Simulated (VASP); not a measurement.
# Si32W (a cell with a defect) in VASP: further runs

The runs below take Si32W (a cell with a defect) through single point, with PBE, LDA.

Everything below comes from runs of VASP 6.6.1. Logs are shortened: lines on timing, memory, paths and dates and some standing lists are left out, and cuts for length are marked.

### Step 1. The cell of the first run

The cell holds a defect, 33 atoms: a = 9.474 Å, b = 9.474 Å, c = 9.474 Å, α = 109.47°, β = 109.47°, γ = 109.47°.

### Step 2. Single point, PBE

File INCAR:

```
  PREC = Accurate
  ENCUT = 400
  EDIFF = 1E-6
  ISMEAR = -1
  SIGMA = 0.01
  LREAL = Auto
  LASPH = True
  NELM = 120
  ALGO = Normal
  ISIF = 2
  LWAVE = False
  LCHARG = False
  GGA = PE
  NELECT = 140.0
  NBANDS = 93
  GGA_COMPAT = False
```

File KPOINTS:

```
regular mesh
0
Gamma
  1 1 1
```

File POSCAR:

```
Si32W
1.0
   -5.4697269702      5.4697269702      5.4697269702
    5.4697269702     -5.4697269702      5.4697269702
    5.4697269702      5.4697269702     -5.4697269702
Si W
32 1
Direct
   -0.0008075548      0.0010975164      0.2458161705
   -0.0001241797      0.2470076541      0.0009623867
   -0.0000698178      0.5016257146      0.7464894370
   -0.0007492867      0.7463723512      0.5005094838
    0.2516267534      0.0025362576     -0.0013280606
    0.2454466283      0.2493988335      0.7488268649
    0.2516234387      0.4992158273      0.5019664655
    0.2238405162      0.7403096741      0.2397328486
    0.4993294591      0.0046529090      0.7567163638
    0.4994143266      0.2573252039      0.5040944775
    0.4995667418      0.5050528844      0.2497344723
    0.4995917619      0.7503700404      0.0044927183
    0.7760906431      0.0161285030      0.5155151968
    0.7476726902      0.2505697754      0.2469160188
    0.7537400006      0.5033690966      0.0027844932
    0.7476338763      0.7474767024      0.7499755551
    0.0078033260     -0.0067942980      0.4926598944
   -0.0004059224      0.2521721384      0.2516075331
   -0.0078955457      0.4858962483     -0.0146866458
   -0.0004163193      0.7522324340      0.7515646491
    0.2444501098     -0.0051166406      0.2414262829
    0.2500460808      0.2519547615     -0.0000328890
    0.2500699418      0.5005650393      0.7514096912
    0.2445015893      0.7420010236      0.4942948327
    0.4997722985     -0.0022122415      0.0017559859
    0.4994927804      0.2562756291      0.7557060879
    0.4997247886      0.5023069761      0.4971501544
    0.5000405329      0.7585774856      0.2579672137
    0.7549534989     -0.0025816418      0.7490906427
    0.7550466400      0.2497378654      0.4968605257
    0.7489850655      0.5013663133      0.2493436917
    0.7489697095      0.7499226248      0.0007709649
    0.4997003509     -0.0041007332      0.4952665087
```

Potentials or basis: VASP PAW PBE potentials, release 64 (Si, W_sv).

Command:

```console
cat potpaw_PBE.64/Si/POTCAR potpaw_PBE.64/W_sv/POTCAR > POTCAR
mpirun -np 1 vasp_gam > vasp.out
```

OUTCAR:

```text
PREC = Accurate
   ENCUT = 400
   EDIFF = 1E-6
   ISMEAR = -1
   LREAL = Auto
   LASPH = True
   NELM = 120
   ISIF = 2
   GGA = PE
   NELECT = 140.0

 ion  position               nearest neighbor table
   1  0.999  0.001  0.246-  17 2.34  21 2.36  32 2.36  18 2.36
   2  1.000  0.247  0.001-  19 2.34  29 2.36  22 2.36  18 2.36
   3  1.000  0.502  0.746-  19 2.34  30 2.36  23 2.36  20 2.36
   4  0.999  0.746  0.501-  17 2.34  24 2.36  31 2.36  20 2.36
   5  0.252  0.003  0.999-  21 2.35  25 2.36  22 2.36  20 2.37
   6  0.245  0.249  0.749-  22 2.36  23 2.36  26 2.36  17 2.37
   7  0.252  0.499  0.502-  24 2.35  27 2.36  23 2.36  18 2.37
   8  0.224  0.740  0.240-  19 2.35  24 2.35  21 2.35  33 2.49  28 2.51
   9  0.499  0.005  0.757-  25 2.34  26 2.39  33 2.45  24 2.46  29 2.47
  10  0.499  0.257  0.504-  27 2.34  26 2.39  33 2.45  21 2.46  30 2.47
  11  0.500  0.505  0.250-  27 2.35  28 2.38  31 2.38  22 2.38
  12  0.500  0.750  0.004-  25 2.35  28 2.38  32 2.38  23 2.38
  13  0.776  0.016  0.516-  30 2.35  29 2.35  17 2.35  33 2.50  28 2.50
  14  0.748  0.251  0.247-  30 2.35  25 2.36  31 2.36  18 2.37
  15  0.754  0.503  0.003-  31 2.36  32 2.36  26 2.36  19 2.37
  16  0.748  0.747  0.750-  29 2.35  27 2.36  32 2.36  20 2.37
  17  0.008  0.993  0.493-   4 2.34   1 2.34  13 2.35   6 2.37
  18  1.000  0.252  0.252-   1 2.36   2 2.36   7 2.37  14 2.37
  19  0.992  0.486  0.985-   3 2.34   2 2.34   8 2.35  15 2.37
  20  1.000  0.752  0.752-   4 2.36   3 2.36   5 2.37  16 2.37
  21  0.244  0.995  0.241-   5 2.35   8 2.35   1 2.36  10 2.46  33 2.78
  22  0.250  0.252  1.000-   6 2.36   2 2.36   5 2.36  11 2.38
  23  0.250  0.501  0.751-   6 2.36   3 2.36   7 2.36  12 2.38
  24  0.245  0.742  0.494-   7 2.35   8 2.35   4 2.36   9 2.46  33 2.78
  25  0.500  0.998  0.002-   9 2.34  12 2.35  14 2.36   5 2.36
  26  0.499  0.256  0.756-   6 2.36  15 2.36   9 2.39  10 2.39  33 2.85
  27  0.500  0.502  0.497-  10 2.34  11 2.35  16 2.36   7 2.36
  28  0.500  0.759  0.258-  12 2.38  11 2.38  13 2.50   8 2.51  33 2.60
  29  0.755  0.997  0.749-  13 2.35  16 2.35   2 2.36   9 2.47  33 2.78
  30  0.755  0.250  0.497-  13 2.35  14 2.35   3 2.36  10 2.47  33 2.78
  31  0.749  0.501  0.249-  15 2.36   4 2.36  14 2.36  11 2.38
  32  0.749  0.750  0.001-  15 2.36   1 2.36  16 2.36  12 2.38
  33  0.500  0.996  0.495-  10 2.45   9 2.45   8 2.49  13 2.50  28 2.60  29 2.78  30 2.78  21 2.78
                            24 2.78  26 2.85

  LATTYP: Found a body centered cubic cell.
 ALAT       =    10.9394539404

  Lattice vectors:

 A1 = (  -5.4697269702,   5.4697269702,   5.4697269702)
 A2 = (   5.4697269702,  -5.4697269702,   5.4697269702)
 A3 = (   5.4697269702,   5.4697269702,  -5.4697269702)

Analysis of symmetry for initial positions (statically):
=====================================================================
 Subroutine PRICEL returns:
 Original cell was already a primitive cell.

 Routine SETGRP: Setting up the symmetry group for a
 body centered cubic supercell.

 Subroutine GETGRP returns: Found  1 space group operations
 (whereof  1 operations were pure point group operations)
 out of a pool of 48 trial point group operations.

The static configuration has the point symmetry C_1 .

Analysis of symmetry for dynamics (positions and initial velocities):
=====================================================================
 Subroutine PRICEL returns:
 Original cell was already a primitive cell.

 Routine SETGRP: Setting up the symmetry group for a
 body centered cubic supercell.

 Subroutine GETGRP returns: Found  1 space group operations
 (whereof  1 operations were pure point group operations)
 out of a pool of 48 trial point group operations.

The dynamic configuration has the point symmetry C_1 .

 Subroutine INISYM returns: Found  1 space group operations
 (whereof  1 operations are pure point group operations),
 and found     1 'primitive' translations

----------------------------------------------------------------------------------------

                                     Primitive cell

  volume of cell :     654.5713

  direct lattice vectors                    reciprocal lattice vectors
    -5.469726970  5.469726970  5.469726970     0.000000000  0.091412241  0.091412241
     5.469726970 -5.469726970  5.469726970     0.091412241  0.000000000  0.091412241
     5.469726970  5.469726970 -5.469726970     0.091412241  0.091412241  0.000000000

  length of vectors
     9.473845016  9.473845016  9.473845016     0.129276431  0.129276431  0.129276431

  position of ions in fractional coordinates (direct lattice)
     0.999192445  0.001097516  0.245816170
     0.999875820  0.247007654  0.000962387
     0.999930182  0.501625715  0.746489437
     0.999250713  0.746372351  0.500509484
     0.251626753  0.002536258  0.998671939
     0.245446628  0.249398834  0.748826865
[... 25 lines left out ...]
     0.748969710  0.749922625  0.000770965
     0.499700351  0.995899267  0.495266509

  ion indices of the primitive-cell ions
   primitive index   ion index
                 1           1
                 2           2
                 3           3
                 4           4
                 5           5
                 6           6
[... 25 lines left out ...]
                32          32
                33          33

----------------------------------------------------------------------------------------

 KPOINTS: regular mesh

Automatic generation of k-mesh.
 Grid dimensions read from file:
 generate k-points for:    1    1    1

 Generating k-lattice:

  Cartesian coordinates                     Fractional coordinates (reciprocal lattice)
     0.000000000  0.091412241  0.091412241     1.000000000  0.000000000  0.000000000
     0.091412241  0.000000000  0.091412241     0.000000000  1.000000000  0.000000000
     0.091412241  0.091412241  0.000000000     0.000000000  0.000000000  1.000000000

  Length of vectors
     0.129276431  0.129276431  0.129276431

  Shift w.r.t. Gamma in fractional coordinates (k-lattice)
     0.000000000  0.000000000  0.000000000

 Subroutine IBZKPT returns following result:
 ===========================================

 Found      1 irreducible k-points:

 Following reciprocal coordinates:
            Coordinates               Weight
  0.000000  0.000000  0.000000      1.000000
   k-points           NKPTS =      1   k-points in BZ     NKDIM =      1   number of bands    NBANDS=     93
   number of dos      NEDOS =    301   number of ions     NIONS =     33
   total plane-waves  NPLWV = 262144
   dimension x,y,z NGX =    64 NGY =   64 NGZ =   64
   dimension x,y,z NGXF=   128 NGYF=  128 NGZF=  128
   ions per type =              32   1
   NGX,Y,Z   is equivalent  to a cutoff of  11.23, 11.23, 11.23 a.u.
   NGXF,Y,Z  is equivalent  to a cutoff of  22.46, 22.46, 22.46 a.u.
 SYSTEM =  unknown system
   PREC   = accura    normal or accurate (medium, high low for compatibility)
   ISTART =      0    job   : 0-new  1-cont  2-samecut
   ICHARG =      2    charge: 1-file 2-atom 10-const
   ISPIN  =      1    spin polarized calculation?
   LNONCOLLINEAR =      F non collinear calculations
   LSORBIT =      F    spin-orbit coupling
   LASPH  =      T    aspherical Exc in radial PAW
   ENCUT  =  400.0 eV  29.40 Ry    5.42 a.u.  15.45 15.45 15.45*2*pi/ulx,y,z
   NELM   =    120;   NELMIN=  2; NELMDL= -5     # of ELM steps
   EDIFF  = 0.1E-05   stopping-criterion for ELM
   LREAL  =      T    real-space projection
   EDIFFG = 0.1E-04   stopping-criterion for IOM
   NSW    =      0    number of steps for IOM
   IBRION =     -1    ionic relax: 0-MD 1-quasi-New 2-CG
   NFREE  =      0    steps in history (QN), initial steepest desc. (CG)
   ISIF   =      2    stress and relaxation
   ISYM   =      2    0-nonsym 1-usesym 2-fastsym
   POTIM  = 0.5000    time-step for ionic-motion
   TEBEG  =    0.0;   TEEND  =   0.0 temperature during run
   PSTRESS=    0.0 pullay stress
   NELECT =     140.0000    total number of electrons
   NUPDOWN=      -1.0000    fix difference up-down
   EMIN   =  10.00;   EMAX   =-10.00  energy-range for DOS
   EFERMI =   0.00;   METHOD = LEGACY
   ISMEAR =    -1;   SIGMA  =   0.01  broadening in eV -4-tet -1-fermi 0-gaus
   EFERMI_NEDOS =   21; number of points for ismear=-14 and -15
   IALGO  =     38    algorithm
   IMIX   =      4    mixing-type and parameters
     AMIX     =   0.40;   BMIX     =  1.00
     AMIX_MAG =   1.60;   BMIX_MAG =  1.00
  volume/ion in A,a.u.               =      19.84       133.86
  Fermi-wavevector in a.u.,A,eV,Ry     =   0.979036  1.850109 13.041333  0.958511
  Thomas-Fermi vector in A             =   2.109858
   LORBIT       =      0    0 simple, 1 ext, 2 COOP (PROOUT), +10 PAW based schemes
   GGA     = PE    functional components
   LHFCALC =     F    Hartree Fock is set to
   AEXX    =    0.0000 exact exchange contribution
   IVDW    =     0    specifies the selected vdW correction
   LEPSILON=     F    determine dielectric tensor
   LRPA    =     F    only Hartree local field effects (RPA)
 non-spin polarized calculation
  energy-cutoff  :      400.00
  volume of cell :      654.57
 maximum number of plane-waves:      5997
 NGX is ok and might be reduce to    64
   NGX = 31   NGY = 31   NGZ = 31

 number of electron     139.9999997 magnetization

 Free energy of the ion-electron system (eV)
  ---------------------------------------------------
  ext. energy  EPLUGINS =         0.00000000
  ---------------------------------------------------
  free energy    TOTEN  =      -193.01291339 eV

  energy without entropy =     -193.01290242  energy(sigma->0) =     -193.01290790

 E-fermi :   6.1641     XC(G=0):  -9.4754

 val. band max:        6.0575121779   @ k =   0.0000   0.0000   0.0000
 cond. band min:       6.2706613867   @ k =   0.0000   0.0000   0.0000
 fundamental gap:      0.2131492089
 Fermi energy:         6.1640867010

 k-point     1 :       0.0000    0.0000    0.0000
  band No.  band energies     occupation
      1     -67.8329      2.00000
      2     -32.1489      2.00000
      3     -32.1417      2.00000
      4     -32.1202      2.00000
      5      -6.0322      2.00000
      6      -4.3139      2.00000
[... 74 lines left out ...]
     81       8.1784      0.00000
     82       8.2308      0.00000
 [bands above 82 left out]

------------------------ aborting loop because EDIFF is reached ----------------------------------------

  FORCE on cell =-STRESS in cart. coord.  units (eV):
  Direction    XX          YY          ZZ          XY          YZ          ZX
  --------------------------------------------------------------------------------------
  -------------------------------------------------------------------------------------
  Total      -14.8463960    -19.1872585    -19.1915151      0.0205713     -4.3373495      0.0112068
  in kB      -36.3391434    -46.9641614    -46.9745804      0.0503519    -10.6164193      0.0274306
  external PRESSURE =     -43.4259617 kB  Pullay stress =       0.0000000 kB

 VOLUME and BASIS-vectors are now :
 -----------------------------------------------------------------------------
  energy-cutoff  :      400.00
  volume of cell :      654.57
      direct lattice vectors                 reciprocal lattice vectors
    -5.469726970  5.469726970  5.469726970     0.000000000  0.091412241  0.091412241
     5.469726970 -5.469726970  5.469726970     0.091412241  0.000000000  0.091412241
     5.469726970  5.469726970 -5.469726970     0.091412241  0.091412241  0.000000000

 POSITION                                       TOTAL-FORCE (eV/Angst)
 -----------------------------------------------------------------------------------
     -4.11476      6.80385      4.12677         0.379608     -0.152050      0.076273
     -4.11272      4.12325      6.81485         0.378078      0.145326     -0.085502
      1.35750      6.80868      4.13001         0.377394     -0.087050      0.144548
      1.35447      4.12083      6.81043         0.380454      0.074372     -0.153327
      4.10001      6.82492     -4.07226         0.086304     -0.060824      0.185646
      4.11750      4.07426     -1.38921         0.289950     -0.132574     -0.131565
[... 25 lines left out ...]
      0.00943     -0.00100      8.19431        -0.397607     -0.039360      0.003753
      5.42305     -0.00510      5.47155        -0.084345      0.014679      0.010591
 -----------------------------------------------------------------------------------
    total drift:                               -0.003701      0.002737     -0.003167

  FREE ENERGIE OF THE ION-ELECTRON SYSTEM (eV)
  ---------------------------------------------------
  free  energy   TOTEN  =      -193.0129133881 eV

  energy  without entropy=     -193.0129024186  energy(sigma->0) =     -193.01290790
```

Wall time 82 s (1 thread of Intel Xeon Platinum 8259CL at 2.50GHz (Skylake/Cascade Lake), shared host); peak memory 0.51 GiB.

Results:

- Free energy: -193.0129 eV
- Largest force: 0.442 eV/Å

Forces on the atoms (eV/Å):
```
Si   0.380 -0.152  0.076
Si   0.378  0.145 -0.086
Si   0.377 -0.087  0.145
Si   0.380  0.074 -0.153
Si   0.086 -0.061  0.186
Si   0.290 -0.133 -0.132
Si   0.087  0.184 -0.059
Si  -0.234 -0.029 -0.027
Si   0.247 -0.057  0.063
Si   0.252  0.057 -0.057
Si   0.275 -0.089  0.083
Si   0.272  0.081 -0.088
Si  -0.238  0.011  0.009
Si   0.092 -0.191  0.055
Si   0.301  0.120  0.120
Si   0.092  0.051 -0.187
Si  -0.055 -0.187 -0.184
Si   0.097  0.006  0.002
Si  -0.066  0.194  0.194
Si   0.097  0.006  0.003
Si  -0.139  0.112  0.085
Si  -0.399  0.047  0.000
Si  -0.396  0.002  0.046
Si  -0.139  0.086  0.110
Si  -0.426 -0.077  0.083
Si   0.054  0.008  0.010
Si  -0.426  0.087 -0.076
Si  -0.112  0.003  0.002
Si  -0.125 -0.101 -0.094
Si  -0.123 -0.093 -0.102
Si  -0.399  0.005 -0.041
Si  -0.398 -0.039  0.004
W   -0.084  0.015  0.011
```

Caveat: the k points lie up to 0.81 Å⁻¹ apart; the cell carries a net charge on a neutralising background, which shifts energy and pressure; the cell is charged against a uniform background, so pressure and absolute levels hang on convention; spin-orbit coupling is left out, which moves the levels of the heavy elements.

### Step 3. Single point, PBE

File INCAR:

```
PREC = Accurate
ENCUT = 400
EDIFF = 1E-6
ISMEAR = -1
SIGMA = 0.01
LREAL = Auto
LASPH = True
NELM = 120
ALGO = Normal
ISIF = 2
LWAVE = False
LCHARG = False
GGA = PE
NBANDS = 93
NELECT = 140.0
GGA_COMPAT = False
```

File KPOINTS:

```
Automatic mesh
0
Gamma
  1 1 1
  0.25 0.25 0.25
```

POSCAR, as its differences from that of step 2:

```diff
@@ -2,5 +2,5 @@
 1.0
-   -5.4697269702      5.4697269702      5.4697269702
-    5.4697269702     -5.4697269702      5.4697269702
-    5.4697269702      5.4697269702     -5.4697269702
+   -5.4697269700      5.4697269700      5.4697269700
+    5.4697269700     -5.4697269700      5.4697269700
+    5.4697269700      5.4697269700     -5.4697269700
 Si W
```

Potentials or basis: VASP PAW PBE potentials, release 64 (Si, W_sv).

Command:

```console
cat potpaw_PBE.64/Si/POTCAR potpaw_PBE.64/W_sv/POTCAR > POTCAR
mpirun -np 1 vasp_std > vasp.out
```

It took 1.9 min on 1 thread of Intel Xeon Platinum 8259CL at 2.50GHz (Skylake/Cascade Lake), shared host; peak memory 0.52 GiB.

Results (log left out):

```
Free energy   : -193.2202 eV
Largest force : 0.020 eV/Å
```

Forces in eV/Å, atoms in the order of the input:
```
Si  -0.002  0.001  0.000
Si  -0.003  0.002  0.003
Si  -0.004  0.002  0.001
Si  -0.001 -0.002  0.000
Si  -0.001 -0.003  0.002
Si  -0.005 -0.005 -0.004
Si   0.000  0.000 -0.001
Si  -0.008 -0.014 -0.012
Si   0.001  0.005 -0.001
Si   0.005 -0.006  0.005
Si  -0.005  0.000 -0.001
Si  -0.008 -0.003  0.001
Si  -0.013  0.002  0.001
Si   0.002  0.000  0.004
Si   0.005  0.001  0.001
Si   0.002  0.001  0.003
Si   0.018 -0.001  0.001
Si   0.002  0.000 -0.002
Si   0.003 -0.003 -0.004
Si   0.002  0.002 -0.002
Si   0.000  0.001 -0.003
Si   0.001  0.002  0.002
Si   0.004  0.003  0.000
Si  -0.001 -0.001 -0.002
Si  -0.002 -0.003  0.003
Si  -0.009  0.002  0.003
Si  -0.003  0.007 -0.003
Si  -0.006  0.002  0.000
Si   0.008  0.003 -0.005
Si   0.009 -0.004  0.001
Si  -0.001  0.002 -0.001
Si   0.000  0.000  0.000
W    0.010  0.008  0.005
```

Levels at points of the mesh, in eV from the Fermi level:
```tsv
k point	band 67	band 68	band 69	band 70	band 71	band 72	band 73	band 74
(0.25, 0.25, 0.25)	-0.86	-0.83	-0.14	-0.10	0.10	0.59	0.69	1.02
```

Caveat: the k points lie up to 0.81 Å⁻¹ apart; the cell carries a net charge on a neutralising background, which shifts energy and pressure; the cell is charged against a uniform background, so pressure and absolute levels hang on convention; spin-orbit coupling is left out, which moves the levels of the heavy elements.

[end of part 1 of 2]
